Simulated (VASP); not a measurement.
# Li16O7 (a cell with a defect) in VASP: single point with PBE

Aim: the single point of Li16O7 (a cell with a defect) with PBE.

All numbers are computed with VASP 6.6.1; they aren't measurements. Logs are shortened: lines on timing, memory, paths and dates and some standing lists are left out, and cuts for length are marked.

**1. Starting point**

The cell holds a defect, 23 atoms: a = 6.763 Å, b = 6.763 Å, c = 6.763 Å, α = 64.80°, β = 64.80°, γ = 64.80°.

**2. Single point, PBE, collinear spin, typed start**

INCAR reads:

```
PREC = Accurate ; ENCUT = 520
EDIFF = 1E-6 ; ISMEAR = -1
SIGMA = 0.01 ; LREAL = Auto
LASPH = T ; NELM = 150
ALGO = Normal ; ISIF = 2
LWAVE = F ; LCHARG = F
ISPIN = 2 ; MAGMOM = 0 0 0 0 0 0 0 0.125 0 0 0 0.125 0.125 0.125 0 0 0.125 0.125 0.125 0 0 0 0.125
LORBIT = 11 ; NUPDOWN = 1.0
GGA = PE ; NELECT = 89.0
NBANDS = 66
```

KPOINTS reads:

```
Automatic mesh
0
Gamma
  2 2 2
```

POSCAR reads:

```
Li16O7
1.0
    0.0000000000      4.1846347500     -5.3133333300
    3.6240000000     -2.0923173800     -5.3133333300
   -3.6240000000     -2.0923173800     -5.3133333300
O Li
7 16
Direct
    0.5000000000      0.5000000000      0.5000000000
    0.0000000000      0.5000000000      0.5000000000
    0.5000000000      0.0000000000      0.5000000000
    0.5000000000      0.5000000000      0.0000000000
    0.0000000000      0.5000000000      0.0000000000
    0.5000000000      0.0000000000      0.0000000000
    0.0000000000      0.0000000000      0.0000000000
    0.1377660652      0.1377660652      0.0869937289
    0.6188849204      0.1368586555      0.1188849204
    0.1368586555      0.6188849204      0.1188849204
    0.6198960148      0.6198960148      0.1198960148
    0.1362368738      0.1362368738      0.6362368738
    0.5869937289      0.1377660652      0.6377660652
    0.1377660652      0.5869937289      0.6377660652
    0.6188849204      0.6188849204      0.6368586555
    0.3811150796      0.3811150796      0.3631413445
    0.8622339348      0.4130062711      0.3622339348
    0.4130062711      0.8622339348      0.3622339348
    0.8637631262      0.8637631262      0.3637631262
    0.3801039852      0.3801039852      0.8801039852
    0.8631413445      0.3811150796      0.8811150796
    0.3811150796      0.8631413445      0.8811150796
    0.8622339348      0.8622339348      0.9130062711
```

Potentials or basis: VASP PAW PBE potentials, release 64 (O, Li_sv).

Command:

```sh
cat potpaw_PBE.64/O/POTCAR potpaw_PBE.64/Li_sv/POTCAR > POTCAR
mpirun -np 1 vasp_std > vasp.out
```

OUTCAR:

```text
PREC = Accurate
   ENCUT = 520
   EDIFF = 1E-6
   ISMEAR = -1
   LREAL = Auto
   LASPH = T
   NELM = 150
   ISIF = 2
   ISPIN = 2
   LORBIT = 11
   NUPDOWN = 1.0
   GGA = PE
   NELECT = 89.0

 ion  position               nearest neighbor table
   1  0.500  0.500  0.500-  15 1.99  16 1.99  13 2.12  18 2.12  17 2.12  14 2.12  11 2.22  20 2.22

   2  0.000  0.500  0.500-  14 1.94  17 1.94  12 2.15  19 2.15  10 2.23  21 2.23  16 2.23  15 2.23

   3  0.500  0.000  0.500-  13 1.94  18 1.94  12 2.15  19 2.15  16 2.23   9 2.23  15 2.23  22 2.23
[... 19 lines left out ...]
  15  0.619  0.619  0.637-   1 1.99   4 2.12   3 2.23   2 2.23  20 2.37  18 2.40  17 2.40  21 2.42
                            22 2.42  19 2.45
  16  0.381  0.381  0.363-   1 1.99   4 2.12   3 2.23   2 2.23  11 2.37  13 2.40  14 2.40  10 2.42
                             9 2.42  12 2.45
  17  0.862  0.413  0.362-   2 1.94   1 2.12   5 2.12  11 2.39  10 2.40  15 2.40
  18  0.413  0.862  0.362-   3 1.94   1 2.12   6 2.12  11 2.39   9 2.40  15 2.40
  19  0.864  0.864  0.364-   2 2.15   7 2.15   3 2.15   9 2.45  15 2.45  10 2.45
  20  0.380  0.380  0.880-   4 1.91   1 2.22   6 2.22   5 2.22   9 2.37  15 2.37  10 2.37  14 2.39
                             8 2.39  13 2.39
  21  0.863  0.381  0.881-   5 1.99   4 2.12   2 2.23   7 2.23  11 2.37  14 2.40   8 2.40  15 2.42
                             9 2.42  12 2.45
  22  0.381  0.863  0.881-   6 1.99   4 2.12   3 2.23   7 2.23  11 2.37  13 2.40   8 2.40  10 2.42
                            15 2.42  12 2.45
  23  0.862  0.862  0.913-   7 1.94   6 2.12   5 2.12  11 2.39  10 2.40   9 2.40

  LATTYP: Found a trigonal (rhomboedric) cell.
 ALAT       =     6.7633334286
 COS(alpha) =     0.4257714557

  Lattice vectors:

 A1 = (   0.0000000000,   4.1846347500,  -5.3133333300)
 A2 = (   3.6240000000,  -2.0923173800,  -5.3133333300)
 A3 = (  -3.6240000000,  -2.0923173800,  -5.3133333300)

Analysis of symmetry for initial positions (statically):
=====================================================================
 Subroutine PRICEL returns:
 Original cell was already a primitive cell.

 Routine SETGRP: Setting up the symmetry group for a
 trigonal (rhombohedral) supercell.

 Subroutine GETGRP returns: Found 12 space group operations
 (whereof  4 operations were pure point group operations)
 out of a pool of 12 trial point group operations.

The static configuration has the point symmetry C_2h.
 The point group associated with its full space group is D_3d.

Analysis of symmetry for dynamics (positions and initial velocities):
=====================================================================
 Subroutine PRICEL returns:
 Original cell was already a primitive cell.

 Routine SETGRP: Setting up the symmetry group for a
 trigonal (rhombohedral) supercell.

 Subroutine GETGRP returns: Found 12 space group operations
 (whereof  4 operations were pure point group operations)
 out of a pool of 12 trial point group operations.

The dynamic configuration has the point symmetry C_2h.
 The point group associated with its full space group is D_3d.

Analysis of structural, dynamic, and magnetic symmetry:
=====================================================================
 Subroutine PRICEL returns:
 Original cell was already a primitive cell.

 Routine SETGRP: Setting up the symmetry group for a
 trigonal (rhombohedral) supercell.

 Subroutine GETGRP returns: Found 12 space group operations
 (whereof  4 operations were pure point group operations)
 out of a pool of 12 trial point group operations.

The overall configuration has the point symmetry C_2h.
 The point group associated with its full space group is D_3d.

 Subroutine INISYM returns: Found 12 space group operations
 (whereof  4 operations are pure point group operations),
 and found     1 'primitive' translations

----------------------------------------------------------------------------------------

                                     Primitive cell

  volume of cell :     241.7320

  direct lattice vectors                    reciprocal lattice vectors
     0.000000000  4.184634750 -5.313333330     0.000000000  0.159312988 -0.062735257
     3.624000000 -2.092317380 -5.313333330     0.137969095 -0.079656494 -0.062735257
    -3.624000000 -2.092317380 -5.313333330    -0.137969095 -0.079656494 -0.062735257
[... 92 lines left out ...]
   ions per type =               7  16
   NGX,Y,Z   is equivalent  to a cutoff of  12.29, 12.29, 12.29 a.u.
   NGXF,Y,Z  is equivalent  to a cutoff of  24.58, 24.58, 24.58 a.u.
 SYSTEM =  unknown system
   PREC   = accura    normal or accurate (medium, high low for compatibility)
   ISTART =      0    job   : 0-new  1-cont  2-samecut
   ICHARG =      2    charge: 1-file 2-atom 10-const
   ISPIN  =      2    spin polarized calculation?
   LNONCOLLINEAR =      F non collinear calculations
   LSORBIT =      F    spin-orbit coupling
   LASPH  =      T    aspherical Exc in radial PAW
   ENCUT  =  520.0 eV  38.22 Ry    6.18 a.u.  12.58 12.58 12.58*2*pi/ulx,y,z
   NELM   =    150;   NELMIN=  2; NELMDL= -5     # of ELM steps
   EDIFF  = 0.1E-05   stopping-criterion for ELM
   LREAL  =      T    real-space projection
   EDIFFG = 0.1E-04   stopping-criterion for IOM
   NSW    =      0    number of steps for IOM
   IBRION =     -1    ionic relax: 0-MD 1-quasi-New 2-CG
   NFREE  =      0    steps in history (QN), initial steepest desc. (CG)
   ISIF   =      2    stress and relaxation
   ISYM   =      2    0-nonsym 1-usesym 2-fastsym
   POTIM  = 0.5000    time-step for ionic-motion
   TEBEG  =    0.0;   TEEND  =   0.0 temperature during run
   PSTRESS=    0.0 pullay stress
   NELECT =      89.0000    total number of electrons
   NUPDOWN=       1.0000    fix difference up-down
   EMIN   =  10.00;   EMAX   =-10.00  energy-range for DOS
   EFERMI =   0.00;   METHOD = LEGACY
   ISMEAR =    -1;   SIGMA  =   0.01  broadening in eV -4-tet -1-fermi 0-gaus
   EFERMI_NEDOS =   21; number of points for ismear=-14 and -15
   IALGO  =     38    algorithm
   IMIX   =      4    mixing-type and parameters
     AMIX     =   0.40;   BMIX     =  1.00
     AMIX_MAG =   1.60;   BMIX_MAG =  1.00
  volume/ion in A,a.u.               =      10.51        70.93
  Fermi-wavevector in a.u.,A,eV,Ry     =   1.173348  2.217306 18.731758  1.376745
  Thomas-Fermi vector in A             =   2.309762
   LORBIT       =     11    0 simple, 1 ext, 2 COOP (PROOUT), +10 PAW based schemes
   GGA     = PE    functional components
   LHFCALC =     F    Hartree Fock is set to
   AEXX    =    0.0000 exact exchange contribution
   IVDW    =     0    specifies the selected vdW correction
   LEPSILON=     F    determine dielectric tensor
   LRPA    =     F    only Hartree local field effects (RPA)
 spin polarized calculation
  energy-cutoff  :      520.00
  volume of cell :      241.73
 maximum number of plane-waves:      6577
   NGX = 25   NGY = 25   NGZ = 25

 number of electron      89.0000003 magnetization       1.0000000

 Free energy of the ion-electron system (eV)
  ---------------------------------------------------
  ext. energy  EPLUGINS =         0.00000000
  ---------------------------------------------------
  free energy    TOTEN  =      -104.80990038 eV

  energy without entropy =     -104.80990038  energy(sigma->0) =     -104.80990038

 E-fermi :   0.4842     XC(G=0):  -8.6120

 val. band max:        2.4444336900   @ k =   0.5000   0.5000  -0.0000
 cond. band min:       2.6624844921   @ k =   0.0000   0.0000   0.0000
 fundamental gap:      0.2180508020
 Fermi energy:         2.7298236183

 spin component 1

 k-point     1 :       0.0000    0.0000    0.0000
  band No.  band energies     occupation
      1     -43.4159      1.00000
      2     -43.4140      1.00000
      3     -43.1897      1.00000
      4     -43.1612      1.00000
      5     -43.1019      1.00000
      6     -43.1019      1.00000
[... 225 lines left out ...]
     55       8.5339      0.00000
     56       8.5339      0.00000
 Fermi energy:         0.4842415944

 spin component 2

 k-point     1 :       0.0000    0.0000    0.0000
  band No.  band energies     occupation
      1     -43.3869      1.00000
      2     -43.3849      1.00000
      3     -43.1879      1.00000
      4     -43.1610      1.00000
      5     -43.1013      1.00000
      6     -43.1013      1.00000
[... 225 lines left out ...]
     55       9.0176      0.00000
     56       9.0176      0.00000
 [bands above 56 left out]

------------------------ aborting loop because EDIFF is reached ----------------------------------------

  FORCE on cell =-STRESS in cart. coord.  units (eV):
  Direction    XX          YY          ZZ          XY          YZ          ZX
  --------------------------------------------------------------------------------------
  -------------------------------------------------------------------------------------
  Total      -18.8510045    -18.8510045     -9.6970995     -0.0000000     -0.0000000     -0.0000000
  in kB     -124.9427370   -124.9427372    -64.2714902     -0.0000000     -0.0000000     -0.0000000
  external PRESSURE =    -104.7189881 kB  Pullay stress =       0.0000000 kB

 VOLUME and BASIS-vectors are now :
 -----------------------------------------------------------------------------
  energy-cutoff  :      520.00
  volume of cell :      241.73
      direct lattice vectors                 reciprocal lattice vectors
     0.000000000  4.184634750 -5.313333330     0.000000000  0.159312988 -0.062735257
     3.624000000 -2.092317380 -5.313333330     0.137969095 -0.079656494 -0.062735257
    -3.624000000 -2.092317380 -5.313333330    -0.137969095 -0.079656494 -0.062735257

 POSITION                                       TOTAL-FORCE (eV/Angst)
 -----------------------------------------------------------------------------------
      0.00000     -0.00000     -7.97000        -0.000000     -0.000000      0.000000
      0.00000     -2.09232     -5.31333        -0.000000     -0.000000      0.000000
     -1.81200      1.04616     -5.31333        -0.000000     -0.000000      0.000000
      1.81200      1.04616     -5.31333        -0.000000     -0.000000      0.000000
      1.81200     -1.04616     -2.65667        -0.000000     -0.000000      0.000000
      0.00000      2.09232     -2.65667        -0.000000     -0.000000      0.000000
[... 15 lines left out ...]
     -0.06514     -2.05471    -11.29281         0.001291     -0.000745      0.006317
     -0.18400     -0.10623    -14.01378         0.000547      0.000316      0.014354
 -----------------------------------------------------------------------------------
    total drift:                               -0.000000     -0.000000     -0.000000

  FREE ENERGIE OF THE ION-ELECTRON SYSTEM (eV)
  ---------------------------------------------------
  free  energy   TOTEN  =      -104.8099003840 eV

  energy  without entropy=     -104.8099003840  energy(sigma->0) =     -104.80990038

 total charge

# of ion       s       p       d       tot
------------------------------------------
    1        1.537   3.418   0.000   4.954
    2        1.538   3.411   0.000   4.949
    3        1.538   3.411   0.000   4.949
    4        1.535   3.449   0.000   4.984
    5        1.537   3.418   0.000   4.954
    6        1.537   3.418   0.000   4.954
[... 15 lines left out ...]
   22        2.023   0.059   0.000   2.083
   23        2.025   0.061   0.000   2.086
--------------------------------------------------
tot         43.135  24.887   0.000  68.022

 magnetization (x)

# of ion       s       p       d       tot
------------------------------------------
    1        0.001   0.014   0.000   0.015
    2        0.002   0.019   0.000   0.021
    3        0.002   0.019   0.000   0.021
    4        0.000   0.003   0.000   0.004
    5        0.001   0.014   0.000   0.015
    6        0.001   0.014   0.000   0.015
[... 15 lines left out ...]
   22        0.000  -0.000   0.000  -0.000
   23        0.003   0.005   0.000   0.008
--------------------------------------------------
tot          0.032   0.150   0.000   0.182
```

Run time: 2.1 min. Hardware: 1 thread of Intel Xeon 6975P-C (Granite Rapids), shared host; peak memory 0.45 GiB.

Results:

```yaml
Free_energy: -104.8099 eV
Largest_force: 0.014 eV/Å
Net_moment: 1.00 μB per cell
Site_moments: O +0.01, +0.02, +0.00; Li +0.01, -0.00 μB
Valence_electrons_inside_the_program's_atomic_spheres: O 4.95, 4.98; Li 2.09, 2.08, 2.07
```

Forces on the atoms (eV/Å):
```
O    0.000  0.000  0.000
O    0.000  0.000  0.000
O    0.000  0.000  0.000
O    0.000  0.000  0.000
O    0.000  0.000  0.000
O    0.000  0.000  0.000
O    0.000  0.000  0.000
Li  -0.001  0.000 -0.014
Li  -0.001  0.001 -0.006
Li   0.000 -0.001 -0.006
Li   0.000  0.000 -0.011
Li   0.000  0.000  0.000
Li   0.000  0.001 -0.014
Li   0.001  0.000 -0.014
Li   0.001  0.001 -0.006
Li  -0.001 -0.001  0.006
Li  -0.001  0.000  0.014
Li   0.000 -0.001  0.014
Li   0.000  0.000  0.000
Li   0.000  0.000  0.011
Li   0.000  0.001  0.006
Li   0.001 -0.001  0.006
Li   0.001  0.000  0.014
```

Caveat: the k mesh is coarse (spacing up to 0.54 Å⁻¹), so the values aren't converged; the cell carries a net charge on a neutralising background, which shifts energy and pressure; the cell is charged against a uniform background, so pressure and absolute levels hang on convention; the cutoff is under 1.25 times the usual one of these potentials, so pressure, stress and relaxed cells hold a basis-set (Pulay) error; the total moment is fixed, so each spin has its own Fermi level.
